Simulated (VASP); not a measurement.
# HfOs (P4/mmm) in VASP: notebook, part 2 of 3

VASP 6.6.1. The steps go on from the part before.

**3. Single point, r2SCAN (strain -0.030 along x and y, +0.000 along z)**

File POSCAR:

```
HfOs
1.0
    3.1418300000      0.0000000000      0.0000000000
    0.0000000000      3.1418300000      0.0000000000
    0.0000000000      0.0000000000      3.2390000000
Hf Os
1 1
Direct
    0.0000000000      0.0000000000      0.0000000000
    0.5000000000      0.5000000000      0.5000000000
```

File INCAR.step1:

```
ALGO = Normal
EDIFF = 1E-4
ENCUT = 520
GGA = PE
ISMEAR = 0
LASPH = T
LCHARG = F
LREAL = F
LWAVE = T
NBANDS = 16
NELM = 100
PREC = Accurate
SIGMA = 0.15
```

File INCAR.step2:

```
ALGO = Normal
EDIFF = 1E-6
ENCUT = 520
ISIF = 2
ISMEAR = 0
ISTART = 1
LASPH = T
LCHARG = T
LELF = T
LMIXTAU = T
LREAL = F
LVHAR = T
LWAVE = F
METAGGA = R2SCAN
NBANDS = 16
NELM = 100
PREC = Accurate
SIGMA = 0.15
```

File KPOINTS:

```
k-points
0
Gamma
  14 14 14
```

Potentials or basis: VASP PAW PBE potentials, release 64 (Hf_pv, Os).

Started as:

```bash
cat potpaw_PBE.64/Hf_pv/POTCAR potpaw_PBE.64/Os/POTCAR > POTCAR
cp INCAR.step1 INCAR
mpirun -np 1 vasp_std > vasp.out
cp INCAR.step2 INCAR
mpirun -np 1 vasp_std > vasp.out
```

OUTCAR:

```text
EDIFF = 1E-6
   ENCUT = 520
   ISIF = 2
   ISMEAR = 0
   ISTART = 1
   LASPH = T
   LREAL = F
   METAGGA = R2SCAN
   NELM = 100
   PREC = Accurate

 ion  position               nearest neighbor table
   1  0.000  0.000  0.000-   2 2.75   2 2.75   2 2.75   2 2.75   2 2.75   2 2.75   2 2.75   2 2.75

   2  0.500  0.500  0.500-   1 2.75   1 2.75   1 2.75   1 2.75   1 2.75   1 2.75   1 2.75   1 2.75

  LATTYP: Found a simple tetragonal cell.
 ALAT       =     3.1418300000
 C/A-ratio  =     1.0309278351

  Lattice vectors:

 A1 = (   3.1418300000,   0.0000000000,   0.0000000000)
 A2 = (   0.0000000000,   3.1418300000,   0.0000000000)
 A3 = (   0.0000000000,   0.0000000000,   3.2390000000)

Analysis of symmetry for initial positions (statically):
=====================================================================
 Subroutine PRICEL returns:
 Original cell was already a primitive cell.

 Routine SETGRP: Setting up the symmetry group for a
 simple tetragonal supercell.

 Subroutine GETGRP returns: Found 16 space group operations
 (whereof 16 operations were pure point group operations)
 out of a pool of 16 trial point group operations.

The static configuration has the point symmetry D_4h.

Analysis of symmetry for dynamics (positions and initial velocities):
=====================================================================
 Subroutine PRICEL returns:
 Original cell was already a primitive cell.

 Routine SETGRP: Setting up the symmetry group for a
 simple tetragonal supercell.

 Subroutine GETGRP returns: Found 16 space group operations
 (whereof 16 operations were pure point group operations)
 out of a pool of 16 trial point group operations.

The dynamic configuration has the point symmetry D_4h.

 Subroutine INISYM returns: Found 16 space group operations
 (whereof 16 operations are pure point group operations),
 and found     1 'primitive' translations

----------------------------------------------------------------------------------------

                                     Primitive cell

  volume of cell :      31.9725

  direct lattice vectors                    reciprocal lattice vectors
     3.141830000  0.000000000  0.000000000     0.318285840  0.000000000  0.000000000
     0.000000000  3.141830000  0.000000000     0.000000000  0.318285840  0.000000000
     0.000000000  0.000000000  3.239000000     0.000000000  0.000000000  0.308737265

  length of vectors
     3.141830000  3.141830000  3.239000000     0.318285840  0.318285840  0.308737265

  position of ions in fractional coordinates (direct lattice)
     0.000000000  0.000000000  0.000000000
     0.500000000  0.500000000  0.500000000

  ion indices of the primitive-cell ions
   primitive index   ion index
                 1           1
                 2           2

----------------------------------------------------------------------------------------

 KPOINTS: k-points

Automatic generation of k-mesh.
 Grid dimensions read from file:
 generate k-points for:   14   14   14

 Generating k-lattice:

  Cartesian coordinates                     Fractional coordinates (reciprocal lattice)
     0.022734703  0.000000000  0.000000000     0.071428571  0.000000000  0.000000000
     0.000000000  0.022734703  0.000000000     0.000000000  0.071428571  0.000000000
     0.000000000  0.000000000  0.022052662     0.000000000  0.000000000  0.071428571

  Length of vectors
     0.022734703  0.022734703  0.022052662

  Shift w.r.t. Gamma in fractional coordinates (k-lattice)
     0.000000000  0.000000000  0.000000000

 Subroutine IBZKPT returns following result:
 ===========================================

 Found    288 irreducible k-points:

 Following reciprocal coordinates:
            Coordinates               Weight
  0.000000  0.000000  0.000000      1.000000
  0.071429  0.000000  0.000000      4.000000
  0.142857  0.000000  0.000000      4.000000
  0.214286  0.000000  0.000000      4.000000
  0.285714  0.000000  0.000000      4.000000
  0.357143  0.000000  0.000000      4.000000
[... 16 lines left out ...]
  0.285714  0.214286  0.000000      8.000000
  0.357143  0.214286  0.000000      8.000000
 [... further k-points ...]
   k-points           NKPTS =    288   k-points in BZ     NKDIM =    288   number of bands    NBANDS=     16
   number of dos      NEDOS =    301   number of ions     NIONS =      2
   total plane-waves  NPLWV =  13824
   dimension x,y,z NGX =    24 NGY =   24 NGZ =   24
   dimension x,y,z NGXF=    48 NGYF=   48 NGZF=   48
   ions per type =               1   1
   NGX,Y,Z   is equivalent  to a cutoff of  12.70, 12.70, 12.32 a.u.
   NGXF,Y,Z  is equivalent  to a cutoff of  25.40, 25.40, 24.64 a.u.
 SYSTEM =  unknown system
   PREC   = accura    normal or accurate (medium, high low for compatibility)
   ISTART =      1    job   : 0-new  1-cont  2-samecut
   ICHARG =      0    charge: 1-file 2-atom 10-const
   ISPIN  =      1    spin polarized calculation?
   LNONCOLLINEAR =      F non collinear calculations
   LSORBIT =      F    spin-orbit coupling
   LASPH  =      T    aspherical Exc in radial PAW
   ENCUT  =  520.0 eV  38.22 Ry    6.18 a.u.   5.84  5.84  6.02*2*pi/ulx,y,z
   NELM   =    100;   NELMIN=  2; NELMDL=  0     # of ELM steps
   EDIFF  = 0.1E-05   stopping-criterion for ELM
   LREAL  =      F    real-space projection
   EDIFFG = 0.1E-04   stopping-criterion for IOM
   NSW    =      0    number of steps for IOM
   IBRION =     -1    ionic relax: 0-MD 1-quasi-New 2-CG
   NFREE  =      0    steps in history (QN), initial steepest desc. (CG)
   ISIF   =      2    stress and relaxation
   ISYM   =      2    0-nonsym 1-usesym 2-fastsym
   POTIM  = 0.5000    time-step for ionic-motion
   TEBEG  =    0.0;   TEEND  =   0.0 temperature during run
   PSTRESS=    0.0 pullay stress
   NELECT =      18.0000    total number of electrons
   NUPDOWN=      -1.0000    fix difference up-down
   EMIN   =  10.00;   EMAX   =-10.00  energy-range for DOS
   EFERMI =   0.00;   METHOD = LEGACY
   ISMEAR =     0;   SIGMA  =   0.15  broadening in eV -4-tet -1-fermi 0-gaus
   EFERMI_NEDOS =   21; number of points for ismear=-14 and -15
   IALGO  =     38    algorithm
   IMIX   =      4    mixing-type and parameters
     AMIX     =   0.40;   BMIX     =  1.00
     AMIX_MAG =   1.60;   BMIX_MAG =  1.00
  volume/ion in A,a.u.               =      15.99       107.88
  Fermi-wavevector in a.u.,A,eV,Ry     =   1.351783  2.554499 24.862151  1.827317
  Thomas-Fermi vector in A             =   2.479176
   LORBIT       =      0    0 simple, 1 ext, 2 COOP (PROOUT), +10 PAW based schemes
   METAGGA = R2SCAN    functional components
   LHFCALC =     F    Hartree Fock is set to
   AEXX    =    0.0000 exact exchange contribution
   IVDW    =     0    specifies the selected vdW correction
   LEPSILON=     F    determine dielectric tensor
   LRPA    =     F    only Hartree local field effects (RPA)
 non-spin polarized calculation
 Gauss-broadening in eV      SIGMA  =   0.15
  energy-cutoff  :      520.00
  volume of cell :       31.97
 maximum number of plane-waves:       892
 NGX is ok and might be reduce to    24
   NGX = 11   NGY = 11   NGZ = 13

 number of electron      17.9999999 magnetization

 Free energy of the ion-electron system (eV)
  ---------------------------------------------------
  ext. energy  EPLUGINS =         0.00000000
  ---------------------------------------------------
  free energy    TOTEN  =       -99.70758496 eV

  energy without entropy =      -99.70518106  energy(sigma->0) =      -99.70638301

 E-fermi :   7.5934     XC(G=0): -14.2045

 val. band max:        7.5633115938   @ k =   0.3571   0.0000   0.0000
 cond. band min:       7.6066163544   @ k =   0.0714   0.0000   0.3571
 fundamental gap:      0.0433047606
 Fermi energy:         7.5934335389

 k-point     1 :       0.0000    0.0000    0.0000
  band No.  band energies     occupation
      1     -23.7617      2.00000
      2     -23.7245      2.00000
      3     -23.7245      2.00000
      4      -2.1620      2.00000
      5       1.6069      2.00000
      6       1.7073      2.00000
[... 8 lines left out ...]
     15      15.9141      0.00000
     16      16.7966      0.00000
[... 419 lines left out ...]
 k-point    24 :       0.3571    0.2143    0.0000
  band No.  band energies     occupation
      1     -24.1448      2.00000
      2     -23.8957      2.00000
      3     -23.7236      2.00000
      4       1.0658      2.00000
      5       2.7011      2.00000
      6       4.1692      2.00000
[... 8 lines left out ...]
     15      15.0428      0.00000
     16      19.8582      0.00000

 [... further k-points ...]

------------------------ aborting loop because EDIFF is reached ----------------------------------------

  FORCE on cell =-STRESS in cart. coord.  units (eV):
  Direction    XX          YY          ZZ          XY          YZ          ZX
  --------------------------------------------------------------------------------------
  -------------------------------------------------------------------------------------
  Total        4.0943435      4.0943435      1.9583348      0.0000000      0.0000000      0.0000000
  in kB      205.1722123    205.1722123     98.1343851      0.0000000      0.0000000      0.0000000
  external PRESSURE =     169.4929366 kB  Pullay stress =       0.0000000 kB

 VOLUME and BASIS-vectors are now :
 -----------------------------------------------------------------------------
  energy-cutoff  :      520.00
  volume of cell :       31.97
      direct lattice vectors                 reciprocal lattice vectors
     3.141830000  0.000000000  0.000000000     0.318285840  0.000000000  0.000000000
     0.000000000  3.141830000  0.000000000     0.000000000  0.318285840  0.000000000
     0.000000000  0.000000000  3.239000000     0.000000000  0.000000000  0.308737265

 POSITION                                       TOTAL-FORCE (eV/Angst)
 -----------------------------------------------------------------------------------
      0.00000      0.00000      0.00000         0.000000      0.000000      0.000000
      1.57092      1.57092      1.61950         0.000000      0.000000      0.000000
 -----------------------------------------------------------------------------------
    total drift:                                0.000000      0.000000     -0.000000

  FREE ENERGIE OF THE ION-ELECTRON SYSTEM (eV)
  ---------------------------------------------------
  free  energy   TOTEN  =       -99.7075849632 eV

  energy  without entropy=      -99.7051810641  energy(sigma->0) =      -99.70638301
```

OUTCAR.step1:

```text
EDIFF = 1E-4
   ENCUT = 520
   GGA = PE
   ISMEAR = 0
   LASPH = T
[... 679 lines left out ...]
 -----------------------------------------------------------------------------------
      0.00000      0.00000      0.00000         0.000000      0.000000      0.000000
      1.57092      1.57092      1.61950         0.000000      0.000000      0.000000
 -----------------------------------------------------------------------------------
    total drift:                                0.000000      0.000000     -0.000000

  FREE ENERGIE OF THE ION-ELECTRON SYSTEM (eV)
  ---------------------------------------------------
  free  energy   TOTEN  =       -22.4232324459 eV

  energy  without entropy=      -22.4201829330  energy(sigma->0) =      -22.42170769
```

OSZICAR.step1:

```text
N       E                     dE             d eps       ncg     rms          rms(c)
DAV:   1     0.719059104374E+02    0.71906E+02   -0.92517E+03  9224   0.108E+03
DAV:   2    -0.202082737774E+02   -0.92114E+02   -0.83542E+02 10904   0.290E+02
DAV:   3    -0.232317683245E+02   -0.30235E+01   -0.29823E+01 11808   0.395E+01
DAV:   4    -0.232561237386E+02   -0.24355E-01   -0.24349E-01 11096   0.422E+00
DAV:   5    -0.232564490926E+02   -0.32535E-03   -0.32535E-03 11976   0.395E-01    0.749E+01
DAV:   6    -0.226537728459E+02    0.60268E+00   -0.76896E-01 12720   0.646E+00    0.407E+01
DAV:   7    -0.224989671211E+02    0.15481E+00   -0.74403E-01 11920   0.621E+00    0.118E+01
DAV:   8    -0.224266978958E+02    0.72269E-01   -0.23121E-01 12320   0.389E+00    0.167E+00
DAV:   9    -0.224233289138E+02    0.33690E-02   -0.21872E-02 12064   0.116E+00    0.101E+00
DAV:  10    -0.224232324459E+02    0.96468E-04   -0.37300E-04 11288   0.158E-01
   1 F= -.22423232E+02 E0= -.22421708E+02  d E =-.304951E-02
```

It took 2.6 min on 1 thread of Intel Xeon Platinum 8488C (Sapphire Rapids), shared host; peak memory 0.28 GiB.

What came out:

```yaml
Free_energy: -99.7076 eV
Pressure: 16.9 GPa
Band_gap_on_the_k_mesh: zero (bands 9 and 10 overlap by 2.00 eV)
```

Levels at points of the mesh, in eV from the Fermi level:
```
           k point  band 6  band 7  band 8  band 9  band 10  band 11  band 12  band 13
(0.00, 0.00, 0.00)   -5.89   -1.91   -1.91   -1.56     2.72     3.24     6.77     6.82
(0.50, 0.00, 0.00)   -3.96   -2.23   -1.97   -0.96    -0.87     1.22     1.64     1.69
(0.50, 0.50, 0.00)   -4.07   -4.07    1.02    1.13     1.13     1.34     4.18     7.09
(0.00, 0.00, 0.50)   -4.03   -1.94   -1.94   -1.13    -0.67     1.03     1.77     1.77
(0.50, 0.00, 0.50)   -3.69   -3.68    0.52    0.87     0.88     1.12     3.52     6.79
(0.50, 0.50, 0.50)   -3.56   -2.46   -2.20   -2.20     0.80     1.12     5.10     6.93
```

Caveat: the cell differs from its parent crystal (strain -0.030 along x and y, +0.000 along z); the stress differs along the axes, from 10 to 21 GPa; the PAW data sets were made with another functional, which shifts forces and pressure a little; spin-orbit coupling is left out, which moves the levels of the heavy elements.

**4. Single point, r2SCAN (strain -0.015 along x and y, -0.030 along z)**

File POSCAR:

```
HfOs
1.0
    3.1904150000      0.0000000000      0.0000000000
    0.0000000000      3.1904150000      0.0000000000
    0.0000000000      0.0000000000      3.1418300000
Hf Os
1 1
Direct
    0.0000000000      0.0000000000      0.0000000000
    0.5000000000      0.5000000000      0.5000000000
```

File INCAR.step1:

```
SYSTEM = HfOs
PREC = Accurate
ENCUT = 520
ISMEAR = 0
SIGMA = 0.15
LREAL = .FALSE.
LASPH = .TRUE.
NELM = 100
NBANDS = 16
GGA = PE
ALGO = Normal
EDIFF = 1E-4
LWAVE = .TRUE.
LCHARG = .FALSE.
```

File INCAR.step2:

```
SYSTEM = HfOs
PREC = Accurate
ENCUT = 520
EDIFF = 1E-6
ISMEAR = 0
SIGMA = 0.15
LREAL = .FALSE.
LASPH = .TRUE.
NELM = 100
ALGO = Normal
ISIF = 2
LWAVE = .FALSE.
LCHARG = .FALSE.
METAGGA = R2SCAN
LMIXTAU = .TRUE.
NBANDS = 16
ISTART = 1
```

File KPOINTS:

```
regular mesh
0
G
  14 14 14
  0 0 0
```

Started as:

```bash
cat potpaw_PBE.64/Hf_pv/POTCAR potpaw_PBE.64/Os/POTCAR > POTCAR
cp INCAR.step1 INCAR
mpirun -np 1 vasp_std > vasp.out
cp INCAR.step2 INCAR
mpirun -np 1 vasp_std > vasp.out
```

It took 2.7 min on 1 thread of Intel Xeon Platinum 8488C (Sapphire Rapids), shared host; peak memory 0.28 GiB.

It converged, with:

```yaml
Free_energy: -99.7246 eV
Pressure: 16.8 GPa
Band_gap_on_the_k_mesh: zero (bands 9 and 10 overlap by 1.88 eV)
```

Stress tensor (GPa, compression positive):
```
14.95  0.00  0.00
 0.00 14.95  0.00
 0.00  0.00 20.60
```

Levels at points of the mesh, in eV from the Fermi level:
```
           k point  band 5  band 6  band 7  band 8  band 9  band 10  band 11  band 12  band 13  band 14
(0.00, 0.00, 0.00)   -5.95   -5.91   -1.91   -1.73   -1.73     2.85     3.13     6.80     6.80     6.82
(0.50, 0.00, 0.00)   -4.78   -3.99   -2.08   -1.95   -1.04    -0.77     1.36     1.50     1.71     4.69
(0.50, 0.50, 0.00)   -6.18   -3.68   -3.68    0.76    0.87     0.88     0.88     3.55     6.78     7.16
(0.00, 0.00, 0.50)   -4.65   -3.95   -2.10   -2.10   -0.95    -0.87     1.43     1.43     1.69     4.57
(0.50, 0.00, 0.50)   -6.18   -3.88   -3.88    0.82    1.00     1.01     1.19     3.86     6.94     7.11
(0.50, 0.50, 0.50)   -3.62   -3.56   -2.32   -2.32   -2.19     0.90     1.04     5.07     7.06     7.21
```

Caveat: the cell differs from its parent crystal (strain -0.015 along x and y, -0.030 along z); the stress differs along the axes, from 15 to 21 GPa; the PAW data sets were made with another functional, which shifts forces and pressure a little; spin-orbit coupling is left out, which moves the levels of the heavy elements.

**5. Single point, r2SCAN (strain -0.030 along x and y, +0.015 along z)**

File POSCAR:

```
HfOs
1.0
    3.1418300000      0.0000000000      0.0000000000
    0.0000000000      3.1418300000      0.0000000000
    0.0000000000      0.0000000000      3.2875850000
Hf Os
1 1
Direct
    0.0000000000      0.0000000000      0.0000000000
    0.5000000000      0.5000000000      0.5000000000
```

File INCAR.step1:

```
PREC = Accurate
ENCUT = 520
ISMEAR = 0
SIGMA = 0.15
LREAL = F
LASPH = T
NELM = 80
NBANDS = 16
GGA = PE
ALGO = Normal
EDIFF = 1E-4
LWAVE = T
LCHARG = F
```

File INCAR.step2:

```
PREC = Accurate
ENCUT = 520
EDIFF = 1E-6
ISMEAR = 0
SIGMA = 0.15
LREAL = F
LASPH = T
NELM = 80
ALGO = Normal
ISIF = 2
LWAVE = F
LCHARG = F
METAGGA = R2SCAN
LMIXTAU = T
NBANDS = 16
ISTART = 1
```

File KPOINTS:

```
regular mesh
0
Gamma
  14 14 14
```

Started as:

```bash
cat potpaw_PBE.64/Hf_pv/POTCAR potpaw_PBE.64/Os/POTCAR > POTCAR
cp INCAR.step1 INCAR
mpirun -np 1 vasp_std > vasp.out
cp INCAR.step2 INCAR
mpirun -np 1 vasp_std > vasp.out
```

It took 2.6 min on 1 thread of Intel Xeon Platinum 8488C (Sapphire Rapids), shared host; peak memory 0.28 GiB.

Results (log left out):

```yaml
Free_energy: -99.7258 eV
Pressure: 12.5 GPa
Band_gap_on_the_k_mesh: zero (bands 9 and 10 overlap by 2.03 eV)
```

Stress tensor (GPa, compression positive):
```
17.59  0.00  0.00
 0.00 17.59  0.00
 0.00  0.00  2.32
```

Levels at points of the mesh, in eV from the Fermi level:
```
           k point  band 6  band 7  band 8  band 9  band 10  band 11  band 12  band 13
(0.00, 0.00, 0.00)   -5.74   -1.92   -1.92   -1.43     2.55     3.29     6.64     6.71
(0.50, 0.00, 0.00)   -3.86   -2.29   -1.92   -0.89    -0.88     1.06     1.67     1.74
(0.50, 0.50, 0.00)   -4.12   -4.12    1.07    1.15     1.15     1.45     4.31     7.04
(0.00, 0.00, 0.50)   -3.96   -1.87   -1.87   -1.13    -0.60     0.78     1.86     1.86
(0.50, 0.00, 0.50)   -3.56   -3.54    0.31    0.77     0.78     1.17     3.34     6.66
(0.50, 0.50, 0.50)   -3.52   -2.50   -2.13   -2.13     0.67     1.16     5.02     6.70
```

Caveat: the cell differs from its parent crystal (strain -0.030 along x and y, +0.015 along z); the stress differs along the axes, from 2 to 18 GPa; the PAW data sets were made with another functional, which shifts forces and pressure a little; spin-orbit coupling is left out, which moves the levels of the heavy elements.

[end of part 2 of 3]

The gap in the log of VASP goes by the Fermi energy; the results here count the filled bands.